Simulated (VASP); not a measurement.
# LaRu2 (Fd-3m) in VASP: single point with PBEsol+D4

Aim: the single point of LaRu2 with PBEsol+D4.

Everything below comes from runs of VASP 6.6.1. Logs are shortened: lines on timing, memory, paths and dates and some standing lists are left out, and cuts for length are marked.

### 1 The cell of the first run

Symmetry: Fd-3m, No. 227, cubic system. Conventional cell: a = 7.710 Å, b = 7.710 Å, c = 7.710 Å, α = 90.00°, β = 90.00°, γ = 90.00°. Within 4.2 Å of La (site symmetry -43m) lie 12 Ru at 3.20 Å and 4 La at 3.34 Å. Ru (site symmetry -3m) has 6 Ru at 2.73 Å and 6 La at 3.20 Å within 3.6 Å.

### 2 Single point, PBEsol+D4

Input file INCAR:

```
PREC = Accurate ; ENCUT = 520
EDIFF = 1E-6 ; ISMEAR = 0
SIGMA = 0.1 ; LREAL = F
LASPH = T ; NELM = 60
ALGO = Normal ; ISIF = 2
LWAVE = F ; LCHARG = F
GGA = PS ; IVDW = 13
NBANDS = 48
```

Input file KPOINTS:

```
Automatic mesh
0
Gamma
  8 8 8
```

Input file POSCAR:

```
LaRu2
1.0
    0.0000000000      3.8550000000      3.8550000000
    3.8550000000      0.0000000000      3.8550000000
    3.8550000000      3.8550000000      0.0000000000
La Ru
2 4
Direct
    0.0000000000      0.0000000000      0.0000000000
    0.2500000000      0.2500000000      0.2500000000
    0.6250000000      0.6250000000      0.6250000000
    0.1250000000      0.6250000000      0.6250000000
    0.6250000000      0.6250000000      0.1250000000
    0.6250000000      0.1250000000      0.6250000000
```

Potentials or basis: VASP PAW PBE potentials, release 64 (La, Ru_pv).

On the command line:

```console
$ cat potpaw_PBE.64/La/POTCAR potpaw_PBE.64/Ru_pv/POTCAR > POTCAR
$ mpirun -np 1 vasp_std > vasp.out
```

OUTCAR:

```text
PREC = Accurate
   ENCUT = 520
   EDIFF = 1E-6
   ISMEAR = 0
   LREAL = F
   LASPH = T
   NELM = 60
   ISIF = 2
   GGA = PS
   IVDW = 13

 ion  position               nearest neighbor table
   1  0.000  0.000  0.000-   3 3.20   5 3.20   6 3.20   3 3.20   4 3.20   5 3.20   3 3.20   4 3.20
                             6 3.20   4 3.20   5 3.20   6 3.20   2 3.34   2 3.34   2 3.34   2 3.34
   2  0.250  0.250  0.250-   4 3.20   5 3.20   6 3.20   3 3.20   4 3.20   6 3.20   3 3.20   4 3.20
                             5 3.20   3 3.20   5 3.20   6 3.20   1 3.34   1 3.34   1 3.34   1 3.34
   3  0.625  0.625  0.625-   4 2.73   5 2.73   6 2.73   5 2.73   6 2.73   4 2.73   1 3.20   2 3.20
                             1 3.20   2 3.20   1 3.20   2 3.20
   4  0.125  0.625  0.625-   3 2.73   5 2.73   6 2.73   3 2.73   5 2.73   6 2.73   2 3.20   1 3.20
                             1 3.20   2 3.20   2 3.20   1 3.20
   5  0.625  0.625  0.125-   3 2.73   3 2.73   4 2.73   6 2.73   6 2.73   4 2.73   1 3.20   2 3.20
                             1 3.20   2 3.20   1 3.20   2 3.20
   6  0.625  0.125  0.625-   3 2.73   5 2.73   3 2.73   4 2.73   5 2.73   4 2.73   2 3.20   1 3.20
                             2 3.20   2 3.20   1 3.20   1 3.20

  LATTYP: Found a face centered cubic cell.
 ALAT       =     7.7100000000

  Lattice vectors:

 A1 = (   0.0000000000,   3.8550000000,   3.8550000000)
 A2 = (   3.8550000000,   0.0000000000,   3.8550000000)
 A3 = (   3.8550000000,   3.8550000000,   0.0000000000)

Analysis of symmetry for initial positions (statically):
=====================================================================
 Subroutine PRICEL returns:
 Original cell was already a primitive cell.

 Routine SETGRP: Setting up the symmetry group for a
 face centered cubic supercell.

 Subroutine GETGRP returns: Found 48 space group operations
 (whereof 24 operations were pure point group operations)
 out of a pool of 48 trial point group operations.

The static configuration has the point symmetry T_d .
 The point group associated with its full space group is O_h .

Analysis of symmetry for dynamics (positions and initial velocities):
=====================================================================
 Subroutine PRICEL returns:
 Original cell was already a primitive cell.

 Routine SETGRP: Setting up the symmetry group for a
 face centered cubic supercell.

 Subroutine GETGRP returns: Found 48 space group operations
 (whereof 24 operations were pure point group operations)
 out of a pool of 48 trial point group operations.

The dynamic configuration has the point symmetry T_d .
 The point group associated with its full space group is O_h .

 Subroutine INISYM returns: Found 48 space group operations
 (whereof 24 operations are pure point group operations),
 and found     1 'primitive' translations

----------------------------------------------------------------------------------------

                                     Primitive cell

  volume of cell :     114.5785

  direct lattice vectors                    reciprocal lattice vectors
     0.000000000  3.855000000  3.855000000    -0.129701686  0.129701686  0.129701686
     3.855000000  0.000000000  3.855000000     0.129701686 -0.129701686  0.129701686
     3.855000000  3.855000000  0.000000000     0.129701686  0.129701686 -0.129701686

  length of vectors
     5.451793283  5.451793283  5.451793283     0.224649910  0.224649910  0.224649910

  position of ions in fractional coordinates (direct lattice)
     0.000000000  0.000000000  0.000000000
     0.250000000  0.250000000  0.250000000
     0.625000000  0.625000000  0.625000000
     0.125000000  0.625000000  0.625000000
     0.625000000  0.625000000  0.125000000
     0.625000000  0.125000000  0.625000000

  ion indices of the primitive-cell ions
   primitive index   ion index
                 1           1
                 2           2
                 3           3
                 4           4
                 5           5
                 6           6

----------------------------------------------------------------------------------------

 KPOINTS: Automatic mesh

Automatic generation of k-mesh.
 Grid dimensions read from file:
 generate k-points for:    8    8    8

 Generating k-lattice:

  Cartesian coordinates                     Fractional coordinates (reciprocal lattice)
    -0.016212711  0.016212711  0.016212711     0.125000000  0.000000000  0.000000000
     0.016212711 -0.016212711  0.016212711     0.000000000  0.125000000  0.000000000
     0.016212711  0.016212711 -0.016212711     0.000000000  0.000000000  0.125000000

  Length of vectors
     0.028081239  0.028081239  0.028081239

  Shift w.r.t. Gamma in fractional coordinates (k-lattice)
     0.000000000  0.000000000  0.000000000

 Subroutine IBZKPT returns following result:
 ===========================================

 Found     29 irreducible k-points:

 Following reciprocal coordinates:
            Coordinates               Weight
  0.000000  0.000000  0.000000      1.000000
  0.125000  0.000000  0.000000      8.000000
  0.250000  0.000000  0.000000      8.000000
  0.375000  0.000000  0.000000      8.000000
  0.500000  0.000000  0.000000      4.000000
  0.125000  0.125000  0.000000      6.000000
[... 16 lines left out ...]
  0.500000  0.250000  0.125000     48.000000
 -0.375000  0.250000  0.125000     24.000000
 [... further k-points ...]
   k-points           NKPTS =     29   k-points in BZ     NKDIM =     29   number of bands    NBANDS=     48
   number of dos      NEDOS =    301   number of ions     NIONS =      6
   total plane-waves  NPLWV =  74088
   dimension x,y,z NGX =    42 NGY =   42 NGZ =   42
   dimension x,y,z NGXF=    84 NGYF=   84 NGZF=   84
   ions per type =               2   4
   NGX,Y,Z   is equivalent  to a cutoff of  12.81, 12.81, 12.81 a.u.
   NGXF,Y,Z  is equivalent  to a cutoff of  25.61, 25.61, 25.61 a.u.
 SYSTEM =  unknown system
   PREC   = accura    normal or accurate (medium, high low for compatibility)
   ISTART =      0    job   : 0-new  1-cont  2-samecut
   ICHARG =      2    charge: 1-file 2-atom 10-const
   ISPIN  =      1    spin polarized calculation?
   LNONCOLLINEAR =      F non collinear calculations
   LSORBIT =      F    spin-orbit coupling
   LASPH  =      T    aspherical Exc in radial PAW
   ENCUT  =  520.0 eV  38.22 Ry    6.18 a.u.  10.14 10.14 10.14*2*pi/ulx,y,z
   NELM   =     60;   NELMIN=  2; NELMDL= -5     # of ELM steps
   EDIFF  = 0.1E-05   stopping-criterion for ELM
   LREAL  =      F    real-space projection
   EDIFFG = 0.1E-04   stopping-criterion for IOM
   NSW    =      0    number of steps for IOM
   IBRION =     -1    ionic relax: 0-MD 1-quasi-New 2-CG
   NFREE  =      0    steps in history (QN), initial steepest desc. (CG)
   ISIF   =      2    stress and relaxation
   ISYM   =      2    0-nonsym 1-usesym 2-fastsym
   POTIM  = 0.5000    time-step for ionic-motion
   TEBEG  =    0.0;   TEEND  =   0.0 temperature during run
   PSTRESS=    0.0 pullay stress
   NELECT =      78.0000    total number of electrons
   NUPDOWN=      -1.0000    fix difference up-down
   EMIN   =  10.00;   EMAX   =-10.00  energy-range for DOS
   EFERMI =   0.00;   METHOD = LEGACY
   ISMEAR =     0;   SIGMA  =   0.10  broadening in eV -4-tet -1-fermi 0-gaus
   EFERMI_NEDOS =   21; number of points for ismear=-14 and -15
   IALGO  =     38    algorithm
   IMIX   =      4    mixing-type and parameters
     AMIX     =   0.40;   BMIX     =  1.00
     AMIX_MAG =   1.60;   BMIX_MAG =  1.00
  volume/ion in A,a.u.               =      19.10       128.87
  Fermi-wavevector in a.u.,A,eV,Ry     =   1.440142  2.721474 28.218605  2.074009
  Thomas-Fermi vector in A             =   2.558919
   LORBIT       =      0    0 simple, 1 ext, 2 COOP (PROOUT), +10 PAW based schemes
   GGA     = PS    functional components
   LHFCALC =     F    Hartree Fock is set to
   AEXX    =    0.0000 exact exchange contribution
   IVDW    =    13    specifies the selected vdW correction
   LEPSILON=     F    determine dielectric tensor
   LRPA    =     F    only Hartree local field effects (RPA)
 non-spin polarized calculation
 Gauss-broadening in eV      SIGMA  =   0.10
  energy-cutoff  :      520.00
  volume of cell :      114.58
 maximum number of plane-waves:      3119
 NGX is ok and might be reduce to    42
   NGX = 21   NGY = 21   NGZ = 21

 number of electron      78.0000019 magnetization

 Free energy of the ion-electron system (eV)
  ---------------------------------------------------
  ext. energy  EPLUGINS =         0.00000000
  ---------------------------------------------------
  free energy    TOTEN  =       -51.66263197 eV

  energy without entropy =      -51.62116389  energy(sigma->0) =      -51.64189793

 E-fermi :  10.5689     XC(G=0): -12.3978

 val. band max:       10.5661582015   @ k =   0.3750   0.3750   0.0000
 cond. band min:      10.5692107548   @ k =   0.3750   0.2500   0.0000
 fundamental gap:      0.0030525533
 Fermi energy:        10.5689200312

 k-point     1 :       0.0000    0.0000    0.0000
  band No.  band energies     occupation
      1     -32.1456      2.00000
      2     -31.6870      2.00000
      3     -31.6870      2.00000
      4     -31.6870      2.00000
      5     -31.5115      2.00000
      6     -31.5115      2.00000
[... 40 lines left out ...]
     47      12.9120      0.00000
     48      13.5029      0.00000

 k-point     2 :       0.1250    0.0000    0.0000
  band No.  band energies     occupation
      1     -32.1276      2.00000
      2     -31.6850      2.00000
      3     -31.6791      2.00000
      4     -31.6791      2.00000
      5     -31.5073      2.00000
      6     -31.5073      2.00000
[... 40 lines left out ...]
     47      13.0104      0.00000
     48      13.3786      0.00000

 k-point     3 :       0.2500    0.0000    0.0000
  band No.  band energies     occupation
      1     -32.0805      2.00000
      2     -31.6779      2.00000
      3     -31.6599      2.00000
      4     -31.6599      2.00000
      5     -31.4926      2.00000
      6     -31.4926      2.00000
[... 1060 lines left out ...]
     47      13.1096      0.00000
     48      13.5161      0.00000

 k-point    24 :      -0.3750    0.2500    0.1250
  band No.  band energies     occupation
      1     -31.9528      2.00000
      2     -31.7282      2.00000
      3     -31.6012      2.00000
      4     -31.5905      2.00000
      5     -31.4910      2.00000
      6     -31.4403      2.00000
[... 40 lines left out ...]
     47      13.3491      0.00000
     48      13.4597      0.00000

 [... further k-points ...]

------------------------ aborting loop because EDIFF is reached ----------------------------------------

  DFT-D4 for vdW energy calculation

  Edisp (eV):   -1.52320

  FORCE on cell =-STRESS in cart. coord.  units (eV):
  Direction    XX          YY          ZZ          XY          YZ          ZX
  --------------------------------------------------------------------------------------
  -------------------------------------------------------------------------------------
  Total      -6.02533    -6.02533    -6.02533    -0.00000    -0.00000    -0.00000
  in kB     -84.25360   -84.25360   -84.25360    -0.00000    -0.00000    -0.00000
  external pressure =      -84.25 kB  Pullay stress =        0.00 kB

 VOLUME and BASIS-vectors are now :
 -----------------------------------------------------------------------------
  energy-cutoff  :      520.00
  volume of cell :      114.58
      direct lattice vectors                 reciprocal lattice vectors
     0.000000000  3.855000000  3.855000000    -0.129701686  0.129701686  0.129701686
     3.855000000  0.000000000  3.855000000     0.129701686 -0.129701686  0.129701686
     3.855000000  3.855000000  0.000000000     0.129701686  0.129701686 -0.129701686

 POSITION                                       TOTAL-FORCE (eV/Angst)
 -----------------------------------------------------------------------------------
      0.00000      0.00000      0.00000        -0.000000     -0.000000     -0.000000
      1.92750      1.92750      1.92750         0.000000      0.000000      0.000000
      4.81875      4.81875      4.81875         0.000000     -0.000000      0.000000
      4.81875      2.89125      2.89125         0.000000     -0.000000      0.000000
      2.89125      2.89125      4.81875         0.000000     -0.000000      0.000000
      2.89125      4.81875      2.89125         0.000000     -0.000000      0.000000
 -----------------------------------------------------------------------------------
    total drift:                                0.000000      0.000000      0.000000

  FREE ENERGIE OF THE ION-ELECTRON SYSTEM (eV)
  ---------------------------------------------------
  free  energy   TOTEN  =       -53.1858288307 eV

  energy  without entropy=      -53.1443607433  energy(sigma->0) =      -53.16509479
```

Wall time 3.8 min (1 thread of AMD EPYC 9R14 (Zen 4), shared host); peak memory 0.29 GiB.

What came out:

```yaml
Free_energy: -53.1858 eV
Pressure: -8.4 GPa
Band_gap_on_the_k_mesh: zero (band 39 reaches 10.93 eV, above the bottom of band 40 at 10.31 eV)
Dispersion_energy_per_atom: -0.254 eV
```

Levels at points of the mesh, in eV from the Fermi level:
| k point | band 35 | band 36 | band 37 | band 38 | band 39 | band 40 | band 41 | band 42 | band 43 | band 44 |
| --- | --- | --- | --- | --- | --- | --- | --- | --- | --- | --- |
| (0.00, 0.00, 0.00) | -0.24 | 0.02 | 0.02 | 0.02 | 0.06 | 0.06 | 1.41 | 1.41 | 1.41 | 1.98 |
| (0.50, 0.00, 0.00) | -1.06 | -1.06 | -0.20 | -0.08 | -0.08 | 0.40 | 0.40 | 1.22 | 1.22 | 1.76 |
| (0.50, 0.50, 0.00) | -1.51 | -1.51 | -0.66 | -0.66 | 0.10 | 0.10 | 0.17 | 0.17 | 1.55 | 1.55 |

Caveat: the PAW data sets were made with another functional, which shifts forces and pressure a little; spin-orbit coupling is left out, which moves the levels of the heavy elements; pairwise dispersion overbinds metals, which lowers pressure and volume.
